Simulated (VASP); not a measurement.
# AlAs: band edges, masses and strain, part 2 of 3

Wanted: where the band edges of AlAs lie, how heavy the carriers are and how strain moves the gap. The start is a cell from a database of measured crystal structures.

VASP 6.6.1, plane waves and PAW; the level of theory is named at each step.

So far, least gap on mesh and path (eV): step 3 (bands on a dense mesh, PBEsol) 1.32; step 5 (bands with spin-orbit coupling, PBEsol, spin-orbit coupling) 1.22.

## Step 8: Bands on the mesh of the strain series

The unstrained gap is taken on the mesh of the strained cells, so that mesh errors cancel.

Input file INCAR:

```
SYSTEM = AlAs
PREC = Accurate
ENCUT = 400
EDIFF = 1E-06
NELM = 100
ISMEAR = 0
SIGMA = 0.02
LREAL = .FALSE.
ALGO = Normal
GGA = PS
NBANDS = 16
LORBIT = 11
LWAVE = .FALSE.
LCHARG = .FALSE.
KPAR = 4
ISIF = 2
```

Input file POSCAR:

```
AlAs
1.0
    0.0000000000      2.8304000000      2.8304000000
    2.8304000000      0.0000000000      2.8304000000
    2.8304000000      2.8304000000      0.0000000000
Al As
1 1
Direct
    0.0000000000      0.0000000000      0.0000000000
    0.2500000000      0.2500000000      0.2500000000
```

Input file KPOINTS:

```
Automatic mesh
0
Gamma
8 8 8
0 0 0
```

Input file KPOINTS_OPT:

```
Line mode
16
Line-mode
Reciprocal
  0.00000000   0.00000000   0.00000000 GAMMA
  0.50000000   0.00000000   0.50000000 X

  0.50000000   0.00000000   0.50000000 X
  0.50000000   0.25000000   0.75000000 W

  0.50000000   0.25000000   0.75000000 W
  0.37500000   0.37500000   0.75000000 K

  0.37500000   0.37500000   0.75000000 K
  0.00000000   0.00000000   0.00000000 GAMMA

  0.00000000   0.00000000   0.00000000 GAMMA
  0.50000000   0.50000000   0.50000000 L

  0.50000000   0.50000000   0.50000000 L
  0.62500000   0.25000000   0.62500000 U

  0.62500000   0.25000000   0.62500000 U
  0.50000000   0.25000000   0.75000000 W

  0.50000000   0.25000000   0.75000000 W
  0.50000000   0.50000000   0.50000000 L

  0.50000000   0.50000000   0.50000000 L
  0.37500000   0.37500000   0.75000000 K

  0.62500000   0.25000000   0.62500000 U
  0.50000000   0.00000000   0.50000000 X
```

Potentials, in the order of the species: Al and As (PBE family, release 64).

Command:

```bash
> mpirun -np 4 vasp_std
```

The job ended after 29 s (4 MPI ranks of AMD EPYC 7R43, shared host; peak memory 0.57 GiB; 1.9 min of CPU time).

Numbers from this step:

| Quantity | Value |
| --- | --- |
| SCF cycles | 12 |
| bands | 16 |
| irreducible k-points | 29 |
| free energy (TOTEN) | -10.06 eV |
| Fermi energy | 3.938 eV |
| pressure | 0.8107 GPa |
| least gap on mesh and path | 1.318 eV |
| least direct gap on mesh and path | 1.979 eV |

Electronic bands along the path, in eV, zero at the valence-band top; v1 is the highest filled band, c1 the lowest empty one:

| point | v3 | v2 | v1 | c1 | c2 | c3 | c4 |
| --- | --- | --- | --- | --- | --- | --- | --- |
| Γ | 0.00 | 0.00 | 0.00 | 1.98 | 4.26 | 4.26 | 4.26 |
| 0.53 of the way | -3.46 | -1.45 | -1.45 | 2.38 | 3.54 | 7.07 | 7.07 |
| X | -5.44 | -2.19 | -2.19 | 1.32 | 2.22 | 10.28 | 10.28 |
| 0.53 of the way | -5.27 | -2.77 | -2.60 | 2.53 | 3.47 | 7.86 | 8.60 |
| W | -5.09 | -3.22 | -2.86 | 4.23 | 5.62 | 5.65 | 5.97 |
| 0.53 of the way | -5.14 | -3.38 | -2.29 | 2.95 | 5.01 | 6.75 | 7.43 |
| K | -5.18 | -3.46 | -1.81 | 2.14 | 4.91 | 8.13 | 8.26 |
| 0.53 of the way | -3.48 | -1.83 | -0.38 | 3.66 | 4.76 | 5.03 | 5.84 |
| Γ | 0.00 | 0.00 | 0.00 | 1.98 | 4.26 | 4.26 | 4.26 |
| 0.47 of the way | -3.16 | -0.44 | -0.44 | 2.61 | 4.86 | 4.86 | 6.13 |
| L | -5.60 | -0.83 | -0.83 | 2.08 | 4.63 | 4.63 | 7.58 |
| 0.47 of the way | -5.38 | -2.36 | -1.21 | 2.94 | 4.78 | 5.68 | 7.77 |
| U | -5.18 | -3.46 | -1.81 | 2.14 | 4.91 | 8.13 | 8.26 |
| 0.47 of the way | -5.14 | -3.38 | -2.29 | 2.95 | 5.01 | 6.75 | 7.43 |
| W | -5.09 | -3.22 | -2.86 | 4.23 | 5.62 | 5.65 | 5.97 |
| 0.53 of the way | -5.32 | -2.58 | -1.47 | 3.54 | 4.14 | 6.40 | 7.70 |
| L | -5.60 | -0.83 | -0.83 | 2.08 | 4.63 | 4.63 | 7.58 |
| 0.47 of the way | -5.38 | -2.36 | -1.21 | 2.94 | 4.78 | 5.68 | 7.77 |
| K | -5.18 | -3.46 | -1.81 | 2.14 | 4.91 | 8.13 | 8.26 |
| jump to U | -5.18 | -3.46 | -1.81 | 2.14 | 4.91 | 8.13 | 8.26 |
| 0.53 of the way | -5.37 | -2.69 | -2.10 | 1.66 | 2.85 | 9.57 | 9.61 |
| X | -5.44 | -2.19 | -2.19 | 1.32 | 2.22 | 10.28 | 10.28 |

Of the projections kept (Al, As), the largest for each band there; the rest of the weight can lie on other orbitals:

```csv
point,v3,v2,v1,c1,c2,c3,c4
Γ,As 0.93,As 0.93,As 0.93,As 0.64,Al 0.72,Al 0.72,Al 0.72
X,Al 0.52,As 0.77,As 0.77,As 0.57,Al 0.58,As 0.63,As 0.63
W,Al 0.56,As 0.81,As 0.72,As 0.98,As 0.63,Al 0.58,Al 0.53
K,Al 0.53,As 0.76,As 0.79,As 0.51,As 0.67,As 0.63,As 0.52
Γ,As 0.93,As 0.93,As 0.93,As 0.64,Al 0.72,Al 0.72,Al 0.72
L,As 0.56,As 0.84,As 0.84,Al 0.53,Al 0.55,Al 0.55,As 0.88
```

The path shows an indirect gap of 1.32 eV (valence top at Γ, conduction bottom at X). The least direct gap is 1.98 eV.

## Step 9: Strained cell, atoms relaxed, strain hydrostatic -0.5 %

Strain can move atoms inside the cell where symmetry leaves them free, so a relaxation comes before the gap is read.

INCAR: that of step 8 with these lines changed.

```diff
@@ -10,3 +10,3 @@
 GGA = PS
-NBANDS = 16
+NBANDS = 10
 LORBIT = 11
@@ -15,2 +15,5 @@
 KPAR = 4
+IBRION = 2
+NSW = 30
 ISIF = 2
+EDIFFG = -0.003
```

Input file POSCAR:

```
AlAs
1.0
    0.0000000000      2.8162480000      2.8162480000
    2.8162480000      0.0000000000      2.8162480000
    2.8162480000      2.8162480000      0.0000000000
Al As
1 1
Direct
    0.0000000000      0.0000000000      0.0000000000
    0.2500000000      0.2500000000      0.2500000000
```

KPOINTS is that of step 8.

Command:

```bash
> mpirun -np 4 vasp_std
```

Elapsed: 6 s, on 4 MPI ranks; peak memory 0.49 GiB; 20 s of CPU time.

The forces vanish from the start, and no atom moves.

This step gave:

| Property | Result |
| --- | --- |
| bands | 10 |
| Fermi energy | 4.014 eV |
| pressure | 1.977 GPa |
| gap on the k-mesh | 1.292 eV |
| least direct gap on the k-mesh | 2.097 eV |

## Step 10: Bands of the strained cell, strain hydrostatic -0.5 %

The gap is read at the strained, relaxed geometry.

INCAR: that of step 9 with these lines changed.

```diff
@@ -10,3 +10,3 @@
 GGA = PS
-NBANDS = 10
+NBANDS = 16
 LORBIT = 11
@@ -15,5 +15,2 @@
 KPAR = 4
-IBRION = 2
-NSW = 30
 ISIF = 2
-EDIFFG = -0.003
```

POSCAR is that of step 9.

KPOINTS is that of step 9.

KPOINTS_OPT is that of step 8.

Command:

```bash
> mpirun -np 4 vasp_std
```

It took 24 s on 4 MPI ranks; peak memory 0.54 GiB.

Numbers from this step:

| Quantity | Value |
| --- | --- |
| bands | 16 |
| Fermi energy | 4.080 eV |
| pressure | 1.987 GPa |
| least gap on mesh and path | 1.292 eV |
| least direct gap on mesh and path | 2.097 eV |

Electronic bands along the path, in eV, zero at the valence-band top; v1 is the highest filled band, c1 the lowest empty one:

| point | v3 | v2 | v1 | c1 | c2 | c3 | c4 |
| --- | --- | --- | --- | --- | --- | --- | --- |
| Γ | 0.00 | 0.00 | 0.00 | 2.10 | 4.29 | 4.29 | 4.29 |
| 0.47 of the way | -3.00 | -1.27 | -1.27 | 2.65 | 3.88 | 6.61 | 6.61 |
| X | -5.50 | -2.22 | -2.22 | 1.29 | 2.22 | 10.40 | 10.40 |
| 0.47 of the way | -5.36 | -2.71 | -2.58 | 2.26 | 3.22 | 8.35 | 9.10 |
| W | -5.13 | -3.28 | -2.91 | 4.24 | 5.70 | 5.70 | 5.99 |
| 0.47 of the way | -5.18 | -3.41 | -2.43 | 3.16 | 5.07 | 6.62 | 7.28 |
| K | -5.23 | -3.52 | -1.84 | 2.13 | 4.94 | 8.20 | 8.36 |
| 0.47 of the way | -3.94 | -2.25 | -0.54 | 3.71 | 5.07 | 5.31 | 5.93 |
| Γ | 0.00 | 0.00 | 0.00 | 2.10 | 4.29 | 4.29 | 4.29 |
| 0.53 of the way | -3.68 | -0.53 | -0.53 | 2.57 | 4.91 | 4.91 | 6.71 |
| L | -5.67 | -0.84 | -0.84 | 2.14 | 4.64 | 4.64 | 7.60 |
| 0.47 of the way | -5.44 | -2.40 | -1.23 | 2.97 | 4.82 | 5.70 | 7.84 |
| U | -5.23 | -3.52 | -1.84 | 2.13 | 4.94 | 8.20 | 8.36 |
| 0.47 of the way | -5.19 | -3.44 | -2.33 | 2.95 | 5.04 | 6.82 | 7.50 |
| W | -5.13 | -3.28 | -2.91 | 4.24 | 5.70 | 5.70 | 5.99 |
| 0.47 of the way | -5.30 | -2.88 | -1.68 | 3.70 | 4.23 | 6.93 | 7.53 |
| L | -5.67 | -0.84 | -0.84 | 2.14 | 4.64 | 4.64 | 7.60 |
| 0.53 of the way | -5.38 | -2.67 | -1.32 | 2.88 | 5.15 | 6.00 | 7.55 |
| K | -5.23 | -3.52 | -1.84 | 2.13 | 4.94 | 8.20 | 8.36 |
| jump to U | -5.23 | -3.52 | -1.84 | 2.13 | 4.94 | 8.20 | 8.36 |
| 0.53 of the way | -5.42 | -2.73 | -2.14 | 1.64 | 2.86 | 9.67 | 9.72 |
| X | -5.50 | -2.22 | -2.22 | 1.29 | 2.22 | 10.40 | 10.40 |

Of the projections kept (Al, As), the largest for each band there; the rest of the weight can lie on other orbitals:

```csv
point,v3,v2,v1,c1,c2,c3,c4
Γ,As 0.93,As 0.93,As 0.93,As 0.65,Al 0.72,Al 0.72,Al 0.72
X,Al 0.51,As 0.77,As 0.77,As 0.57,Al 0.58,As 0.63,As 0.63
W,Al 0.55,As 0.81,As 0.72,As 0.99,As 0.63,Al 0.58,Al 0.52
K,Al 0.53,As 0.76,As 0.79,As 0.52,As 0.67,As 0.64,As 0.53
Γ,As 0.93,As 0.93,As 0.93,As 0.65,Al 0.72,Al 0.72,Al 0.72
L,As 0.56,As 0.84,As 0.84,Al 0.53,Al 0.54,Al 0.54,As 0.87
```

The path shows an indirect gap of 1.29 eV (valence top at Γ, conduction bottom at X). The least direct gap is 2.10 eV.

## Step 11: Strained cell, atoms relaxed, strain hydrostatic 0.5 %

INCAR: that of step 10 with these lines changed.

```diff
@@ -10,3 +10,3 @@
 GGA = PS
-NBANDS = 16
+NBANDS = 10
 LORBIT = 11
@@ -15,2 +15,5 @@
 KPAR = 4
+IBRION = 2
+NSW = 30
 ISIF = 2
+EDIFFG = -0.003
```

Input file POSCAR:

```
AlAs
1.0
    0.0000000000      2.8445520000      2.8445520000
    2.8445520000      0.0000000000      2.8445520000
    2.8445520000      2.8445520000      0.0000000000
Al As
1 1
Direct
    0.0000000000      0.0000000000      0.0000000000
    0.2500000000      0.2500000000      0.2500000000
```

KPOINTS is that of step 10.

Command:

```bash
> mpirun -np 4 vasp_std
```

The job ended after 5 s (4 MPI ranks; peak memory 0.47 GiB).

The forces vanish from the start, and no atom moves.

## Step 12: Bands of the strained cell, strain hydrostatic 0.5 %

INCAR: that of step 11 with these lines changed.

```diff
@@ -10,3 +10,3 @@
 GGA = PS
-NBANDS = 10
+NBANDS = 16
 LORBIT = 11
@@ -15,5 +15,2 @@
 KPAR = 4
-IBRION = 2
-NSW = 30
 ISIF = 2
-EDIFFG = -0.003
```

POSCAR is that of step 11.

KPOINTS is that of step 11.

KPOINTS_OPT is that of step 10.

Command:

```bash
> mpirun -np 4 vasp_std
```

It took 16 s on 4 MPI ranks; peak memory 0.55 GiB.

The electronic bands at the labelled points (eV, zero at the valence-band top; v1 is the highest filled band, c1 the lowest empty one):

```csv
point,v3,v2,v1,c1,c2,c3,c4
Γ,0.00,0.00,0.00,1.86,4.24,4.24,4.24
0.47 of the way,-2.99,-1.23,-1.23,2.64,3.79,6.50,6.50
X,-5.39,-2.15,-2.15,1.34,2.21,10.17,10.17
0.47 of the way,-5.26,-2.62,-2.49,2.28,3.19,8.19,8.91
W,-5.05,-3.16,-2.81,4.22,5.54,5.59,5.95
0.47 of the way,-5.09,-3.30,-2.35,3.15,5.00,6.50,7.16
K,-5.14,-3.40,-1.78,2.15,4.87,8.06,8.17
0.47 of the way,-3.88,-2.17,-0.53,3.59,4.98,5.24,5.82
Γ,0.00,0.00,0.00,1.86,4.24,4.24,4.24
0.53 of the way,-3.62,-0.51,-0.51,2.44,4.86,4.86,6.54
L,-5.54,-0.82,-0.82,2.02,4.62,4.62,7.55
0.53 of the way,-5.27,-2.60,-1.28,2.85,5.05,5.93,7.42
U,-5.14,-3.40,-1.78,2.15,4.87,8.06,8.17
0.47 of the way,-5.10,-3.32,-2.25,2.95,4.97,6.69,7.37
W,-5.05,-3.16,-2.81,4.22,5.54,5.59,5.95
0.53 of the way,-5.26,-2.55,-1.44,3.50,4.12,6.35,7.63
L,-5.54,-0.82,-0.82,2.02,4.62,4.62,7.55
0.53 of the way,-5.27,-2.60,-1.28,2.85,5.05,5.93,7.42
K,-5.14,-3.40,-1.78,2.15,4.87,8.06,8.17
jump to U,-5.14,-3.40,-1.78,2.15,4.87,8.06,8.17
0.47 of the way,-5.30,-2.75,-2.05,1.73,3.04,9.31,9.34
X,-5.39,-2.15,-2.15,1.34,2.21,10.17,10.17
```

Of the projections kept (Al, As), the largest for each band there; the rest of the weight can lie on other orbitals:

| point | v3 | v2 | v1 | c1 | c2 | c3 | c4 |
| --- | --- | --- | --- | --- | --- | --- | --- |
| Γ | As 0.93 | As 0.93 | As 0.93 | As 0.63 | Al 0.72 | Al 0.72 | Al 0.72 |
| X | Al 0.52 | As 0.77 | As 0.77 | As 0.56 | Al 0.58 | As 0.62 | As 0.62 |
| W | Al 0.56 | As 0.81 | As 0.73 | As 0.98 | As 0.63 | Al 0.58 | Al 0.53 |
| K | Al 0.54 | As 0.77 | As 0.79 | As 0.51 | As 0.67 | As 0.63 | As 0.52 |
| Γ | As 0.93 | As 0.93 | As 0.93 | As 0.63 | Al 0.72 | Al 0.72 | Al 0.72 |
| L | As 0.56 | As 0.84 | As 0.84 | Al 0.54 | Al 0.55 | Al 0.55 | As 0.88 |

On this path the gap is indirect, 1.34 eV, with the valence top at Γ and the conduction bottom at X. The least direct gap is 1.86 eV.

## Step 13: Strained cell, atoms relaxed, strain along x -0.5 %

INCAR: that of step 12 with these lines changed.

```diff
@@ -10,3 +10,3 @@
 GGA = PS
-NBANDS = 16
+NBANDS = 10
 LORBIT = 11
@@ -15,2 +15,5 @@
 KPAR = 4
+IBRION = 2
+NSW = 30
 ISIF = 2
+EDIFFG = -0.003
```

Input file POSCAR:

```
AlAs
1.0
    0.0000000000      2.8304000000      2.8304000000
    2.8162480000      0.0000000000      2.8304000000
    2.8162480000      2.8304000000      0.0000000000
Al As
1 1
Direct
    0.0000000000      0.0000000000      0.0000000000
    0.2500000000      0.2500000000      0.2500000000
```

KPOINTS is that of step 12.

Command:

```bash
> mpirun -np 4 vasp_std
```

Wall time 8.4 s (4 MPI ranks); peak memory 0.47 GiB; 30 s of CPU time.

The run keeps the 8 symmetry operations of its start, so it cannot find a distortion of lower symmetry.

The forces vanish from the start, and no atom moves.

## Step 14: Bands of the strained cell, strain along x -0.5 %

INCAR: that of step 13 with these lines changed.

```diff
@@ -10,3 +10,3 @@
 GGA = PS
-NBANDS = 10
+NBANDS = 16
 LORBIT = 11
@@ -15,5 +15,2 @@
 KPAR = 4
-IBRION = 2
-NSW = 30
 ISIF = 2
-EDIFFG = -0.003
```

POSCAR is that of step 13.

KPOINTS is that of step 13.

Input file KPOINTS_OPT:

```
Line mode
16
Line-mode
Reciprocal
  0.00000000   0.00000000   0.00000000 GAMMA
  0.50000000   0.00000000   0.50000000 X

  0.50000000   0.00000000   0.50000000 X
  0.75251888   0.25251888   0.50000000 Y

  0.75251888   0.25251888   0.50000000 Y
  0.75251888   0.37625944   0.37625944 S

  0.75251888   0.37625944   0.37625944 S
  0.00000000   0.00000000   0.00000000 GAMMA

  0.00000000   0.00000000   0.00000000 GAMMA
  0.00000000  -0.50000000  -0.50000000 Z

  0.00000000  -0.50000000  -0.50000000 Z
  0.24748112  -0.37625944  -0.37625944 S1

  0.24748112  -0.37625944  -0.37625944 S1
  0.50000000   0.00000000   0.00000000 N

  0.50000000   0.00000000   0.00000000 N
  0.50000000  -0.25000000   0.25000000 P

  0.50000000  -0.25000000   0.25000000 P
  0.24748112  -0.50000000  -0.25251888 Y1

  0.24748112  -0.50000000  -0.25251888 Y1
  0.00000000  -0.50000000  -0.50000000 Z

  0.50000000   0.00000000   0.50000000 X
  0.50000000  -0.25000000   0.25000000 P
```

Command:

```bash
> mpirun -np 4 vasp_std
```

Elapsed: 32 s, on 4 MPI ranks; peak memory 0.62 GiB; 2.1 min of CPU time.

The run ends at a pressure of 1.19 GPa.

## Step 15: Strained cell, atoms relaxed, strain along x 0.5 %

INCAR: that of step 14 with these lines changed.

```diff
@@ -10,3 +10,3 @@
 GGA = PS
-NBANDS = 16
+NBANDS = 10
 LORBIT = 11
@@ -15,2 +15,5 @@
 KPAR = 4
+IBRION = 2
+NSW = 30
 ISIF = 2
+EDIFFG = -0.003
```

Input file POSCAR:

```
AlAs
1.0
    0.0000000000      2.8304000000      2.8304000000
    2.8445520000      0.0000000000      2.8304000000
    2.8445520000      2.8304000000      0.0000000000
Al As
1 1
Direct
    0.0000000000      0.0000000000      0.0000000000
    0.2500000000      0.2500000000      0.2500000000
```

KPOINTS is that of step 14.

Command:

```bash
> mpirun -np 4 vasp_std
```

It took 8.8 s on 4 MPI ranks; peak memory 0.52 GiB.

The forces vanish from the start, and no atom moves.

## Step 16: Bands of the strained cell, strain along x 0.5 %

INCAR: that of step 15 with these lines changed.

```diff
@@ -10,3 +10,3 @@
 GGA = PS
-NBANDS = 10
+NBANDS = 16
 LORBIT = 11
@@ -15,5 +15,2 @@
 KPAR = 4
-IBRION = 2
-NSW = 30
 ISIF = 2
-EDIFFG = -0.003
```

POSCAR is that of step 15.

KPOINTS is that of step 15.

Input file KPOINTS_OPT:

```
Line mode
16
Line-mode
Reciprocal
  0.00000000   0.00000000   0.00000000 GAMMA
 -0.50000000  -0.50000000   0.00000000 X

 -0.50000000  -0.50000000   0.00000000 X
 -0.74751863  -0.50000000  -0.24751863 Y

 -0.74751863  -0.50000000  -0.24751863 Y
 -0.74751863  -0.37375931  -0.37375931 S

 -0.74751863  -0.37375931  -0.37375931 S
  0.00000000   0.00000000   0.00000000 GAMMA

  0.00000000   0.00000000   0.00000000 GAMMA
  0.00000000   0.50000000   0.50000000 Z

  0.00000000   0.50000000   0.50000000 Z
 -0.25248137   0.37375931   0.37375931 S1

 -0.25248137   0.37375931   0.37375931 S1
 -0.50000000   0.00000000   0.00000000 N

 -0.50000000   0.00000000   0.00000000 N
 -0.50000000  -0.25000000   0.25000000 P

 -0.50000000  -0.25000000   0.25000000 P
 -0.25248137   0.24751863   0.50000000 Y1

 -0.25248137   0.24751863   0.50000000 Y1
  0.00000000   0.50000000   0.50000000 Z

 -0.50000000  -0.50000000   0.00000000 X
 -0.50000000  -0.25000000   0.25000000 P
```

Command:

```bash
> mpirun -np 4 vasp_std
```

It took 18 s on 4 MPI ranks; peak memory 0.61 GiB; 68 s of CPU time.

Within 0.02 Å the cell has space group F-43m; at a tight tolerance a small distortion makes it I-4m2.

Electronic bands along the path, in eV, zero at the valence-band top; v1 is the highest filled band, c1 the lowest empty one:

```csv
point,v3,v2,v1,c1,c2,c3,c4
Γ,-0.02,0.00,0.00,1.93,4.24,4.24,4.25
0.53 of the way,-3.45,-1.47,-1.46,2.36,3.52,7.00,7.08
X,-5.42,-2.19,-2.19,1.31,2.19,10.18,10.28
0.53 of the way,-5.26,-2.77,-2.60,2.49,3.42,7.91,8.64
Y,-5.09,-3.21,-2.85,4.23,5.59,5.65,5.99
0.47 of the way,-5.14,-3.35,-2.37,3.20,5.10,6.50,7.15
S,-5.19,-3.45,-1.78,2.17,4.97,8.08,8.20
0.47 of the way,-3.90,-2.21,-0.52,3.65,4.98,5.25,5.84
Γ,-0.02,0.00,0.00,1.93,4.24,4.24,4.25
0.47 of the way,-3.01,-1.23,-1.23,2.65,3.81,6.52,6.52
Z,-5.46,-2.16,-2.16,1.33,2.24,10.24,10.24
0.53 of the way,-5.36,-2.79,-2.05,1.74,3.09,9.36,9.40
S1,-5.19,-3.45,-1.78,2.17,4.97,8.08,8.20
0.53 of the way,-5.37,-2.37,-1.19,2.95,4.73,5.67,7.79
N,-5.59,-0.85,-0.81,2.05,4.60,4.64,7.56
0.53 of the way,-5.24,-2.83,-1.65,3.62,4.17,6.84,7.45
P,-5.08,-3.21,-2.85,4.19,5.55,5.57,5.92
0.47 of the way,-5.17,-3.44,-1.84,2.14,4.85,7.90,8.38
Y1,-5.09,-3.21,-2.85,4.23,5.59,5.65,5.99
0.47 of the way,-5.28,-2.76,-2.59,2.57,3.51,7.80,8.52
Z,-5.46,-2.16,-2.16,1.33,2.24,10.24,10.24
jump to X,-5.42,-2.19,-2.19,1.31,2.19,10.18,10.28
0.53 of the way,-5.26,-2.77,-2.60,2.50,3.43,7.78,8.51
P,-5.08,-3.21,-2.85,4.19,5.55,5.57,5.92
```

Of the projections kept (Al, As), the largest for each band there; the rest of the weight can lie on other orbitals:

```
point       v3       v2       v1       c1       c2       c3       c4
    Γ  As 0.92  As 0.93  As 0.93  As 0.64  Al 0.72  Al 0.72  Al 0.72
    X  Al 0.52  As 0.77  As 0.77  As 0.56  Al 0.58  As 0.63  As 0.62
    Y  Al 0.56  As 0.81  As 0.73  As 0.98  As 0.63  Al 0.58  Al 0.51
    S  Al 0.54  As 0.76  As 0.79  As 0.52  As 0.67  As 0.63  As 0.52
    Γ  As 0.92  As 0.93  As 0.93  As 0.64  Al 0.72  Al 0.72  Al 0.72
    Z  Al 0.52  As 0.77  As 0.77  As 0.57  Al 0.58  As 0.62  As 0.62
```

## Step 17: Deformation of the gap

This step: gap under strain, PBEsol; plane waves and PAW (VASP 6.6.1).

The slopes are differences of the gaps above.

Derived from the runs above.

Linear strain along the axis, or along all three; slopes differ where strain splits an edge or moves it to another point. Gap under strain:

```csv
strain,gap at -0.5 % (eV),gap unstrained (eV),gap at +0.5 % (eV),slope under compression (eV per unit strain),slope under tension (eV per unit strain)
hydrostatic,1.292,1.318,1.344,5.28,5.14
along x,1.277,1.318,1.311,8.22,-1.5
```

(Continued in part 3 of 3.)

[Lines on the potential files, build, host, timing and source positions are cut from VASP's logs without a mark.]

[Logs are printed without paths, hosts, clocks, repeated set-up lines and the standing remarks that a program may print on its own settings, such as how far it seeks lower states.]

[Hosts, paths, dates, database ids (printed as entryN), source tags and the programs' standing remarks are cut or masked in the printed files.]

[In band tables of VASP the shares of atoms and orbitals are scaled to a sum of 1 inside the atoms' spheres.]
